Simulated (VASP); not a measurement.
# Y3PbC (Pm-3m) in VASP: notebook, part 2 of 2

VASP 6.6.1. Earlier steps stand in the parts before.

### Step 3. Single point, LDA

This run uses another cell than the first one, of 22.32 Å³/atom.

File INCAR:

```
SYSTEM = Y3PbC
PREC = Accurate ; ENCUT = 520
EDIFF = 1E-6 ; ISMEAR = 1
SIGMA = 0.1 ; LREAL = .False.
LASPH = .True. ; NELM = 60
ALGO = Normal ; ISIF = 2
LWAVE = .False. ; LCHARG = .False.
GGA = CA ; NBANDS = 34
```

File KPOINTS:

```
regular mesh
0
Gamma
  6 6 6
  0 0 0
```

File POSCAR:

```
Y3PbC
1.0
    4.8142875636      0.0000000000      0.0000000000
    0.0000000000      4.8142875636      0.0000000000
    0.0000000000      0.0000000000      4.8142875636
Y Pb C
3 1 1
Direct
    0.5000000000      0.0000000000      0.5000000000
    0.0000000000      0.5000000000      0.5000000000
    0.5000000000      0.5000000000      0.0000000000
    0.0000000000      0.0000000000      0.0000000000
    0.5000000000      0.5000000000      0.5000000000
```

Potentials or basis: VASP PAW LDA potentials, release 64 (Y_sv, Pb_d, C).

Launch:

```sh
$ cat potpaw_LDA.64/Y_sv/POTCAR potpaw_LDA.64/Pb_d/POTCAR potpaw_LDA.64/C/POTCAR > POTCAR
$ mpirun -np 1 vasp_std > vasp.out
```

OUTCAR:

```text
SYSTEM = Y3PbC
   PREC = Accurate
   ENCUT = 520
   EDIFF = 1E-6
   ISMEAR = 1
   LREAL = .False.
   LASPH = .True.
   NELM = 60
   ISIF = 2
   GGA = CA

 ion  position               nearest neighbor table
   1  0.500  0.000  0.500-   5 2.41   5 2.41   4 3.40   2 3.40   3 3.40   4 3.40   2 3.40   3 3.40
                             3 3.40   3 3.40   2 3.40   4 3.40   4 3.40   2 3.40
   2  0.000  0.500  0.500-   5 2.41   5 2.41   4 3.40   1 3.40   3 3.40   4 3.40   1 3.40   4 3.40
                             4 3.40   1 3.40   3 3.40   3 3.40   3 3.40   1 3.40
   3  0.500  0.500  0.000-   5 2.41   5 2.41   4 3.40   1 3.40   1 3.40   2 3.40   2 3.40   1 3.40
[... 943 lines left out ...]
  Total        0.0553480      0.0553480      0.0553480      0.0000000      0.0000000     -0.0000000
  in kB        0.7947237      0.7947237      0.7947237      0.0000000      0.0000000     -0.0000000
  external PRESSURE =       0.7947237 kB  Pullay stress =       0.0000000 kB

 VOLUME and BASIS-vectors are now :
 -----------------------------------------------------------------------------
  energy-cutoff  :      520.00
  volume of cell :      111.58
      direct lattice vectors                 reciprocal lattice vectors
     4.814287564  0.000000000  0.000000000     0.207715054  0.000000000  0.000000000
     0.000000000  4.814287564  0.000000000     0.000000000  0.207715054  0.000000000
     0.000000000  0.000000000  4.814287564     0.000000000  0.000000000  0.207715054

 POSITION                                       TOTAL-FORCE (eV/Angst)
 -----------------------------------------------------------------------------------
      2.40714      0.00000      2.40714         0.000000      0.000000      0.000000
      0.00000      2.40714      2.40714         0.000000      0.000000      0.000000
      2.40714      2.40714      0.00000         0.000000      0.000000      0.000000
      0.00000      0.00000      0.00000         0.000000      0.000000      0.000000
      2.40714      2.40714      2.40714         0.000000      0.000000      0.000000
 -----------------------------------------------------------------------------------
    total drift:                                0.000000      0.000000      0.000000

  FREE ENERGIE OF THE ION-ELECTRON SYSTEM (eV)
  ---------------------------------------------------
  free  energy   TOTEN  =       -38.5361905021 eV

  energy  without entropy=      -38.5339690277  energy(sigma->0) =      -38.53545001
```

Wall time 39 s (1 thread of AMD EPYC 9R45 (Zen 5), shared host); peak memory 0.19 GiB.

What came out:

```yaml
Free_energy: -38.5362 eV
Pressure: 0.1 GPa
Band_gap_on_the_k_mesh: zero (an odd number of electrons rules out a gap without spin polarisation)
```

Levels at points of the mesh, in eV from the Fermi level:
```
           k point  band 22  band 23  band 24  band 25  band 26  band 27  band 28  band 29
(0.00, 0.00, 0.00)    -1.03    -1.03    -1.03    -0.68    -0.68    -0.68     0.63     0.63
(0.50, 0.00, 0.00)    -1.66    -1.66    -1.32    -1.32    -0.29     0.24     1.32     1.79
(0.50, 0.50, 0.00)    -2.27    -2.27    -2.02    -1.94     1.23     1.23     1.27     1.27
(0.50, 0.50, 0.50)    -3.99    -1.70    -1.70    -1.70     0.91     0.91     0.91     1.47
```

Caveat: spin-orbit coupling is left out, which moves the levels of the heavy elements.

### Step 4. Relaxation of volume and atoms at fixed shape, LDA

This run uses another cell than the first one, of 23.67 Å³/atom.

File INCAR:

```
PREC     = Accurate       # precision mode
ENCUT    = 600            # plane-wave cutoff, eV
EDIFF    = 1E-6           # SCF threshold, eV
ISMEAR   = 1              # smearing method
SIGMA    = 0.1            # smearing width, eV
LREAL    = F              # projectors in reciprocal space
LASPH    = T              # aspherical terms in the spheres
NELM     = 100            # most SCF steps
ALGO     = Normal         # electronic algorithm
ISIF     = 8              # what is computed and relaxed
LWAVE    = F              # write WAVECAR
LCHARG   = F              # write CHGCAR
IBRION   = 2              # ionic algorithm
NSW      = 80             # ionic steps
EDIFFG   = -0.02          # ionic threshold
```

File KPOINTS:

```
Automatic mesh
0
Gamma
  5 5 5
```

POSCAR, as its differences from that of step 3:

```diff
@@ -2,5 +2,5 @@
 1.0
-    4.8142875636      0.0000000000      0.0000000000
-    0.0000000000      4.8142875636      0.0000000000
-    0.0000000000      0.0000000000      4.8142875636
+    4.9095349000      0.0000000000      0.0000000000
+    0.0000000000      4.9095349000      0.0000000000
+    0.0000000000      0.0000000000      4.9095349000
 Y Pb C
```

Launch:

```sh
$ cat potpaw_LDA.64/Y_sv/POTCAR potpaw_LDA.64/Pb_d/POTCAR potpaw_LDA.64/C/POTCAR > POTCAR
$ mpirun -np 1 vasp_std > vasp.out
```

Wall time 83 s (1 thread of AMD EPYC 9R45 (Zen 5), shared host); peak memory 0.2 GiB.

It converged, with:

```yaml
Free_energy: -38.5484 eV
Relaxed_volume: 22.33 Å³/atom
Relaxed_cell: a = 4.815 Å, b = 4.815 Å, c = 4.815 Å, α = 90.00°, β = 90.00°, γ = 90.00°
Space_group_after_relaxing_to_0.1_Å: Pm-3m (No. 221)
Energy_gained_by_relaxing: 20.3 meV/atom
Ionic_steps: 3
Pressure_after_relaxing: 0.0 GPa
Band_gap_on_the_k_mesh: zero (an odd number of electrons rules out a gap without spin polarisation)
```

Step by step:
| step | energy change (eV) | largest force (eV/Å) | pressure (GPa) | volume (Å³) |
| --- | --- | --- | --- | --- |
| 1 | 0.0000 | 0.0000 | -4.61 | 118.34 |
| 2 | -0.0463 | 0.0000 | 4.02 | 107.06 |
| 3 | -0.1014 | 0.0000 | -0.02 | 111.64 |

Final structure:
```yaml
crystal:
  lattice:
    - [4.81512, 0.00000, 0.00000]
    - [0.00000, 4.81512, 0.00000]
    - [0.00000, 0.00000, 4.81512]
  atoms:
    - { symbol: Y, position: [0.50000, 0.00000, 0.50000] }
    - { symbol: Y, position: [0.00000, 0.50000, 0.50000] }
    - { symbol: Y, position: [0.50000, 0.50000, 0.00000] }
    - { symbol: Pb, position: [0.00000, 0.00000, 0.00000] }
    - { symbol: C, position: [0.50000, 0.50000, 0.50000] }
```

Levels at points of the mesh, in eV from the Fermi level:
```
           k point  band 23  band 24  band 25  band 26  band 27  band 28  band 29  band 30
(0.00, 0.00, 0.00)    -1.05    -1.05    -0.69    -0.69    -0.69     0.61     0.61     0.61
```

Caveat: spin-orbit coupling is left out, which moves the levels of the heavy elements.

### Step 5. The runs side by side

| task | cell | k mesh | cutoff (eV) | gap on the mesh (eV) | pressure (GPa) |
| --- | --- | --- | --- | --- | --- |
| single point | a = 4.782 Å, 5 atoms | 6 × 6 × 6 | 520 | none | 2.0 |
| single point | a = 4.814 Å, 5 atoms | 6 × 6 × 6 | 520 | none | 0.1 |
| relaxation of volume and atoms at fixed shape | relaxed from a = 4.910 Å, 5 atoms | 5 × 5 × 5 | 600 | none | 0.0 |

Alike in all rows: level LDA; potentials or basis VASP PAW LDA potentials, release 64 (Y_sv, Pb_d, C); no spin polarisation; smearing methfessel-paxton 0.1 eV.

Caveats: spin-orbit coupling is left out, which moves the levels of the heavy elements.

Total energies depend on the potentials used, so only differences within one code and one set of settings carry meaning.
